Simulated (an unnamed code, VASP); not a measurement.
# Cross-check of SnS2 (Berndtite-2T) between VASP and the unnamed code

Aim: how closely do two programs agree when they are given the same cell, functional and k mesh?

Main program and level: unnamed code; plane waves, with VASP 6.6.1 beside it; G0W0 gap at PBE.

The database entry behind the starting cell differs from later determinations by our own check (c about 0.5 % short), so it need not match the best structure at ambient conditions.

### 1. Starting point

The structure is trigonal, space group P-3m1 (No. 164). Conventional cell: a = 3.639 Å, b = 3.639 Å, c = 5.868 Å, α = 90.00°, β = 90.00°, γ = 120.00°. Nearest to Sn lie 6 S at 2.57 Å. S has 3 Sn at 2.57 Å nearest. Farther neighbours and most contacts between anions are not listed.

Coordinates:

```xyz
3
Lattice="3.6390 0.0000 0.0000 -1.8195 3.1515 0.0000 0.0000 0.0000 5.8680" Properties=species:S:1:pos:R:3 pbc="T T T"
Sn    0.0000    0.0000    0.0000
S     1.8195    1.0505    4.3798
S     0.0000    2.1010    1.4882
```

### 2. VASP: G0W0 gap, PBE

Quasiparticle shifts depend on high empty states and on the cores, so they are the hardest test of two PAW sets.

Lines of VASP's logs that name or quote its potential files are left out.

The run reads the wave functions of an earlier VASP run, which isn't shown here.

Input file INCAR:

```
SYSTEM = SnS2
PREC = Accurate
ENCUT = 300
ISMEAR = 0
SIGMA = 0.01
LREAL = .FALSE.
GGA = PE
NBANDS = 440
ALGO = EVGW0
NELMGW = 1
ENCUTGW = 200
NOMEGA = 48
PRECFOCK = Fast
NBANDSGW = 24
LWAVE = .FALSE.
LCHARG = .FALSE.
```

Input file POSCAR:

```
SnS2
1.0
    3.6390000000      0.0000000000      0.0000000000
   -1.8195000000      3.1514664444      0.0000000000
    0.0000000000      0.0000000000      5.8680000000
Sn S
1 2
Direct
    0.0000000000      0.0000000000      0.0000000000
    0.6666666667      0.3333333333      0.7463795953
    0.3333333333      0.6666666667      0.2536204047
```

Input file KPOINTS:

```
Automatic mesh
0
Gamma
6 6 4
0 0 0
```

Potentials, in the order of the species: Sn_d_GW and S_GW (PBE family, release 64).

On the command line:

```console
$ mpirun -np 8 vasp_std
```

Numbers of over 12 decimals in the logs are rounded to 6 here.

The program printed:

```text
[banner, memory and clock lines left out]
running    8 mpi-ranks, on    1 nodes
 distrk:  each k-point on    8 cores,    1 groups
 distr:  one band on    1 cores,    8 groups

 POSCAR found type information on POSCAR SnS
 POSCAR found :  2 types and       3 ions
|                                                                             |
|           W    W    AA    RRRRR   N    N  II  N    N   GGGG   !!!           |
|           W    W   A  A   R    R  NN   N  II  NN   N  G    G  !!!           |
|           W    W  A    A  R    R  N N  N  II  N N  N  G       !!!           |
|           W WW W  AAAAAA  RRRRR   N  N N  II  N  N N  G  GGG   !            |
|           WW  WW  A    A  R   R   N   NN  II  N   NN  G    G                |
|           W    W  A    A  R    R  N    N  II  N    N   GGGG   !!!           |
|                                                                             |
|     For optimal performance we recommend to set                             |
|       NCORE = 2 up to number-of-cores-per-socket                            |
|     NCORE specifies how many cores store one orbital (NPAR=cpu/NCORE).      |
|     This setting can greatly improve the performance of VASP for DFT.       |
|     The default, NCORE=1 might be grossly inefficient on modern             |
|     multi-core architectures or massively parallel machines. Do your        |
|     Unfortunately you need to use the default for GW and RPA                |
|     calculations (for HF NCORE is supported but not extensively tested      |
|     yet).                                                                   |
|                                                                             |

|                                                                             |
|           W    W    AA    RRRRR   N    N  II  N    N   GGGG   !!!           |
|           W    W   A  A   R    R  NN   N  II  NN   N  G    G  !!!           |
|           W    W  A    A  R    R  N N  N  II  N N  N  G       !!!           |
|           W WW W  AAAAAA  RRRRR   N  N N  II  N  N N  G  GGG   !            |
|           WW  WW  A    A  R   R   N   NN  II  N   NN  G    G                |
|           W    W  A    A  R    R  N    N  II  N    N   GGGG   !!!           |
|                                                                             |
|     The default for ENCUTGWSOFT is different in this version of VASP.       |
|     please manually set ENCUTGWSOFT =200 in the INCAR file.                 |
|                                                                             |

 LDA part: xc-table for (Slater+PW92), standard interpolation
 found WAVECAR, reading the header
 POSCAR, INCAR and KPOINTS ok, starting setup
 FFT: planning ... GRIDC
 FFT: planning ... GRID_SOFT
 FFT: planning ... GRID
 reading WAVECAR
 the WAVECAR file was read successfully
 initial charge from wavefunction

 The Fermi energy was updated, please check that it is located mid-gap
 values below the HOMO (VB) or above the LUMO (CB) will cause erroneous energies
 E-fermi :   4.5819

 calculate exact exchange contribution
 the WAVEDER file was read successfully
energies w=
    0.000    0.000    0.614    0.000    1.226    0.000    1.832    0.000
    2.432    0.000    3.023    0.000    3.604    0.000    4.175    0.000
    4.735    0.000    5.284    0.000    5.824    0.000    6.355    0.000
    6.878    0.000    7.395    0.000    7.908    0.000    8.418    0.000
    8.927    0.000    9.438    0.000    9.953    0.000   10.473    0.000
   11.003    0.000   11.545    0.000   12.101    0.000   12.677    0.000
   13.274    0.000   13.901    0.000   14.560    0.000   15.259    0.000
   16.006    0.000   16.809    0.000   17.680    0.000   18.633    0.000
   19.686    0.000   20.860    0.000   22.183    0.000   23.693    0.000
   25.437    0.000   27.483    0.000   29.923    0.000   32.891    0.000
   36.583    0.000   41.309    0.000   47.572    0.000   56.262    0.000
   69.103    0.000   89.948    0.000  129.503    0.000  232.813    0.000
 responsefunction array rank=     464
 LDA part: xc-table for (Slater+PW92), standard interpolation

 allocating   6 responsefunctions rank=   464
 shmem allocating  48 responsefunctions rank=   464
 response function shared by NCSHMEM nodes    1
 Doing            6  frequencies on each core in blocks of           48
NQ=   1    0.0000    0.0000    0.0000,
|.........|.........|.........|.........|.........|.........|.........|.........
 performed       2105000 updates of chi_q(r,r)
 total number of BLAS operations       2901.05 Gflops
NQ=   2    0.1667    0.0000    0.0000,
|.........|.........|.........|.........|.........|.........|.........|.........
 performed       6111000 updates of chi_q(r,r)
 total number of BLAS operations       8744.87 Gflops
NQ=   3    0.3333    0.0000    0.0000,
|.........|.........|.........|.........|.........|.........|.........|.........
 performed      10117000 updates of chi_q(r,r)
 total number of BLAS operations      14754.07 Gflops
NQ=   4    0.5000    0.0000    0.0000,
|.........|.........|.........|.........|.........|.........|.........|.........
 performed      13004000 updates of chi_q(r,r)
 total number of BLAS operations      18984.90 Gflops
NQ=   5    0.1667    0.1667    0.0000,
|.........|.........|.........|.........|.........|.........|.........|.........
 performed      17010000 updates of chi_q(r,r)
 total number of BLAS operations      24966.37 Gflops
NQ=   6    0.3333    0.1667    0.0000,
|.........|.........|.........|.........|.........|.........|.........|.........
 performed      21649000 updates of chi_q(r,r)
 total number of BLAS operations      32022.69 Gflops
NQ=   7    0.3333    0.3333    0.0000,
|.........|.........|.........|.........|.........|.........|.........|.........
 performed      24176000 updates of chi_q(r,r)
 total number of BLAS operations      35902.49 Gflops
NQ=   8    0.0000    0.0000    0.2500,
|.........|.........|.........|.........|.........|.........|.........|.........
 performed      26703000 updates of chi_q(r,r)
 total number of BLAS operations      39711.75 Gflops
NQ=   9    0.1667    0.0000    0.2500,
|.........|.........|.........|.........|.........|.........|.........|.........
 performed      30709000 updates of chi_q(r,r)
 total number of BLAS operations      45693.23 Gflops
NQ=  10    0.0000    0.1667    0.2500,
|.........|.........|.........|.........|.........|.........|.........|.........
 performed      34673000 updates of chi_q(r,r)
 total number of BLAS operations      51611.64 Gflops
NQ=  11    0.3333    0.0000    0.2500,
|.........|.........|.........|.........|.........|.........|.........|.........
 performed      38679000 updates of chi_q(r,r)
 total number of BLAS operations      57565.46 Gflops
NQ=  12    0.0000    0.3333    0.2500,
|.........|.........|.........|.........|.........|.........|.........|.........
 performed      42643000 updates of chi_q(r,r)
 total number of BLAS operations      63456.50 Gflops
NQ=  13    0.5000    0.0000    0.2500,
|.........|.........|.........|.........|.........|.........|.........|.........
 performed      46649000 updates of chi_q(r,r)
 total number of BLAS operations      69718.10 Gflops
NQ=  14    0.1667    0.1667    0.2500,
|.........|.........|.........|.........|.........|.........|.........|.........
 performed      51288000 updates of chi_q(r,r)
 total number of BLAS operations      76613.50 Gflops
NQ=  15    0.3333    0.1667    0.2500,
|.........|.........|.........|.........|.........|.........|.........|.........
 performed      55927000 updates of chi_q(r,r)
 total number of BLAS operations      83413.24 Gflops
NQ=  16   -0.1667    0.5000    0.2500,
|.........|.........|.........|.........|.........|.........|.........|.........
 performed      60566000 updates of chi_q(r,r)
 total number of BLAS operations      90212.99 Gflops
NQ=  17    0.3333    0.3333    0.2500,
|.........|.........|.........|.........|.........|.........|.........|.........
 performed      63347000 updates of chi_q(r,r)
 total number of BLAS operations      94251.06 Gflops
NQ=  18    0.0000    0.0000    0.5000,
|.........|.........|.........|.........|.........|.........|.........|.........
 performed      65452000 updates of chi_q(r,r)
 total number of BLAS operations      97784.44 Gflops
NQ=  19    0.1667    0.0000    0.5000,
|.........|.........|.........|.........|.........|.........|.........|.........
 performed      69458000 updates of chi_q(r,r)
 total number of BLAS operations     103877.19 Gflops
NQ=  20    0.3333    0.0000    0.5000,
|.........|.........|.........|.........|.........|.........|.........|.........
 performed      73464000 updates of chi_q(r,r)
 total number of BLAS operations     109803.41 Gflops
NQ=  21    0.5000    0.0000    0.5000,
|.........|.........|.........|.........|.........|.........|.........|.........
 performed      76351000 updates of chi_q(r,r)
 total number of BLAS operations     114113.69 Gflops
NQ=  22    0.1667    0.1667    0.5000,
|.........|.........|.........|.........|.........|.........|.........|.........
 performed      80357000 updates of chi_q(r,r)
 total number of BLAS operations     119984.91 Gflops
NQ=  23    0.3333    0.1667    0.5000,
|.........|.........|.........|.........|.........|.........|.........|.........
 performed      84996000 updates of chi_q(r,r)
 total number of BLAS operations     126848.35 Gflops
NQ=  24    0.3333    0.3333    0.5000,
|.........|.........|.........|.........|.........|.........|.........|.........
 performed      87523000 updates of chi_q(r,r)
 total number of BLAS operations     130835.18 Gflops
 resolving degeneracies of screened two electron integrals

 calculate QP shifts <psi_nk| G(iteration)W_0 |psi_nk>: iteration 1
 entering main loop
```

Parts of OUTCAR (step 2):

```text
ion  position               nearest neighbor table
   1  0.000  0.000  0.000-   2 2.57   3 2.57   2 2.57   3 2.57   2 2.57   3 2.57
   2  0.667  0.333  0.746-   1 2.57   1 2.57   1 2.57
   3  0.333  0.667  0.254-   1 2.57   1 2.57   1 2.57

  LATTYP: Found a hexagonal cell.
 ALAT       =     3.6390000000
 C/A-ratio  =     1.6125309151

 Subroutine GETGRP returns: Found 12 space group operations
 (whereof 12 operations were pure point group operations)

The static configuration has the point symmetry D_3d.

 Found     24 irreducible k-points:

   k-points           NKPTS =     24   k-points in BZ     NKDIM =    144   number of bands    NBANDS=    440

   dimension x,y,z NGX =    24 NGY =   24 NGZ =   36
   dimension x,y,z NGXF=    48 NGYF=   48 NGZF=   72

   ENCUT  =  300.0 eV  22.05 Ry    4.70 a.u.   5.14  5.14  8.29*2*pi/ulx,y,z

   NELECT =      26.0000    total number of electrons

  energy-cutoff  :      300.00
  volume of cell :       67.30
      direct lattice vectors                 reciprocal lattice vectors
     3.639000000  0.000000000  0.000000000     0.274800769  0.158656298  0.000000000
    -1.819500000  3.151466444  0.000000000     0.000000000  0.317312596  0.000000000
     0.000000000  0.000000000  5.868000000     0.000000000  0.000000000  0.170415815

 k-points in reciprocal lattice and weights: Automatic mesh
   0.00000000  0.00000000  0.00000000       0.007
   0.16666667  0.00000000  0.00000000       0.042
   0.33333333  0.00000000  0.00000000       0.042
   0.50000000  0.00000000  0.00000000       0.021
   0.16666667  0.16666667  0.00000000       0.042
   0.33333333  0.16666667  0.00000000       0.083
   0.33333333  0.33333333  0.00000000       0.014
   0.00000000  0.00000000  0.25000000       0.014
   0.16666667  0.00000000  0.25000000       0.042
[...]
0.33333333  0.16666667  0.50000000       0.083
   0.33333333  0.33333333  0.50000000       0.014

 E-fermi :   4.5819

 QP shifts <psi_nk| G(iteration)W_0 |psi_nk>: iteration 1
 for sc-GW calculations column KS-energies equals QP-energies in previous step
 and V_xc(KS)=  KS-energies - (<T + V_ion + V_H > + <T+V_H+V_ion>^1  + <V_x>^1)
 k-point   1 :       0.0000    0.0000    0.0000
  band No.  KS-energies  QP-energies   sigma(KS)   V_xc(KS)     V^pw_x(r,r')   Z            occupation Imag(sigma)
    ...
     10       3.2749       2.5638     -14.2768     -13.3086     -15.8850       0.7345       2.0000       0.0687
     11       3.5322       2.8727     -14.2908     -13.3866     -15.7953       0.7294       2.0000       0.0689
     12       3.5322       2.8727     -14.2908     -13.3866     -15.7953       0.7294       2.0000       0.0689
     13       3.8618       3.1311     -14.4752     -13.4762     -16.1221       0.7315       2.0000       0.0681
     14       5.7916       5.9272     -12.0917     -12.2666      -8.4374       0.7751       0.0000      -0.0635
     15       7.5714       7.7053     -10.2492     -10.4194      -6.0248       0.7865       0.0000      -0.1026
     16       9.3384       9.6268     -11.0866     -11.4609      -6.3117       0.7705       0.0000      -0.1498
     17       9.3384       9.6268     -11.0866     -11.4609      -6.3117       0.7705       0.0000      -0.1498
    ...

 k-point   2 :       0.1667    0.0000    0.0000
  band No.  KS-energies  QP-energies   sigma(KS)   V_xc(KS)     V^pw_x(r,r')   Z            occupation Imag(sigma)
    ...
     10       2.4845       1.7854     -13.6295     -12.6653     -15.4078       0.7251       2.0000       0.0985
     11       2.5106       1.7982     -13.8681     -12.8854     -15.7179       0.7250       2.0000       0.0945
     12       3.7674       3.0981     -14.4451     -13.5330     -15.8793       0.7337       2.0000       0.0621
     13       3.8296       3.1032     -14.4024     -13.4087     -16.0364       0.7311       2.0000       0.0680
     14       6.7420       6.9556     -12.7606     -13.0446      -8.8799       0.7521       0.0000      -0.0807
     15       8.3654       8.5303     -10.5230     -10.7343      -6.1216       0.7802       0.0000      -0.1127
     16       9.3582       9.5786     -11.0999     -11.3863      -6.4594       0.7696       0.0000      -0.1467
     17       9.7865      10.0966     -11.2964     -11.7015      -6.3876       0.7654       0.0000      -0.1700
    ...

 k-point   3 :       0.3333    0.0000    0.0000
  band No.  KS-energies  QP-energies   sigma(KS)   V_xc(KS)     V^pw_x(r,r')   Z            occupation Imag(sigma)
    ...
     10       1.1298       0.3624     -12.9915     -11.9207     -15.5442       0.7167       2.0000       0.2069
     11       1.6890       0.9639     -13.5554     -12.5485     -15.6968       0.7202       2.0000       0.1375
     12       3.3681       2.6415     -13.9038     -12.9026     -15.6243       0.7257       2.0000       0.0768
     13       3.6778       2.9971     -14.3806     -13.4509     -15.8513       0.7322       2.0000       0.0644
     14       5.9971       6.1646     -11.9365     -12.1562      -8.2502       0.7625       0.0000      -0.0744
     15       8.5390       8.7148     -10.6121     -10.8380      -6.1923       0.7779       0.0000      -0.1173
     16      10.0092      10.3171     -11.1661     -11.5701      -6.2795       0.7622       0.0000      -0.1787
     17      10.1432      10.2690      -9.6702      -9.8328      -5.1395       0.7743       0.0000      -0.1393
    ...

 k-point   4 :       0.5000    0.0000    0.0000
  band No.  KS-energies  QP-energies   sigma(KS)   V_xc(KS)     V^pw_x(r,r')   Z            occupation Imag(sigma)
    ...
     10       1.0676       0.2986     -12.9916     -11.9129     -15.6738       0.7129       2.0000       0.2245
     11       1.3707       0.6395     -13.4516     -12.4362     -15.7058       0.7201       2.0000       0.1598
     12       2.7645       2.0461     -13.2069     -12.2117     -15.0312       0.7219       2.0000       0.0967
     13       3.5951       2.9083     -14.3383     -13.3986     -15.8392       0.7309       2.0000       0.0664
     14       5.6017       5.7196     -12.0130     -12.1674      -8.5631       0.7632       0.0000      -0.0673
     15       8.3188       8.4773     -10.3405     -10.5436      -5.9965       0.7808       0.0000      -0.1139
     16       9.7453       9.8369      -9.4768      -9.5944      -5.1013       0.7794       0.0000      -0.1264
     17       9.9024      10.1999     -10.9965     -11.3856      -6.1964       0.7645       0.0000      -0.1727
    ...

[... 4 further parts left out ...]
```

[end of part 1 of 2]

[Lines on the potential files, build, host, timing and source positions are cut from VASP's logs without a mark.]

[Logs are printed without paths, hosts, clocks, repeated set-up lines and the standing remarks that a program may print on its own settings, such as how far it seeks lower states.]

[Hosts, paths, dates, database ids (printed as entryN), source tags and the programs' standing remarks are cut or masked in the printed files.]
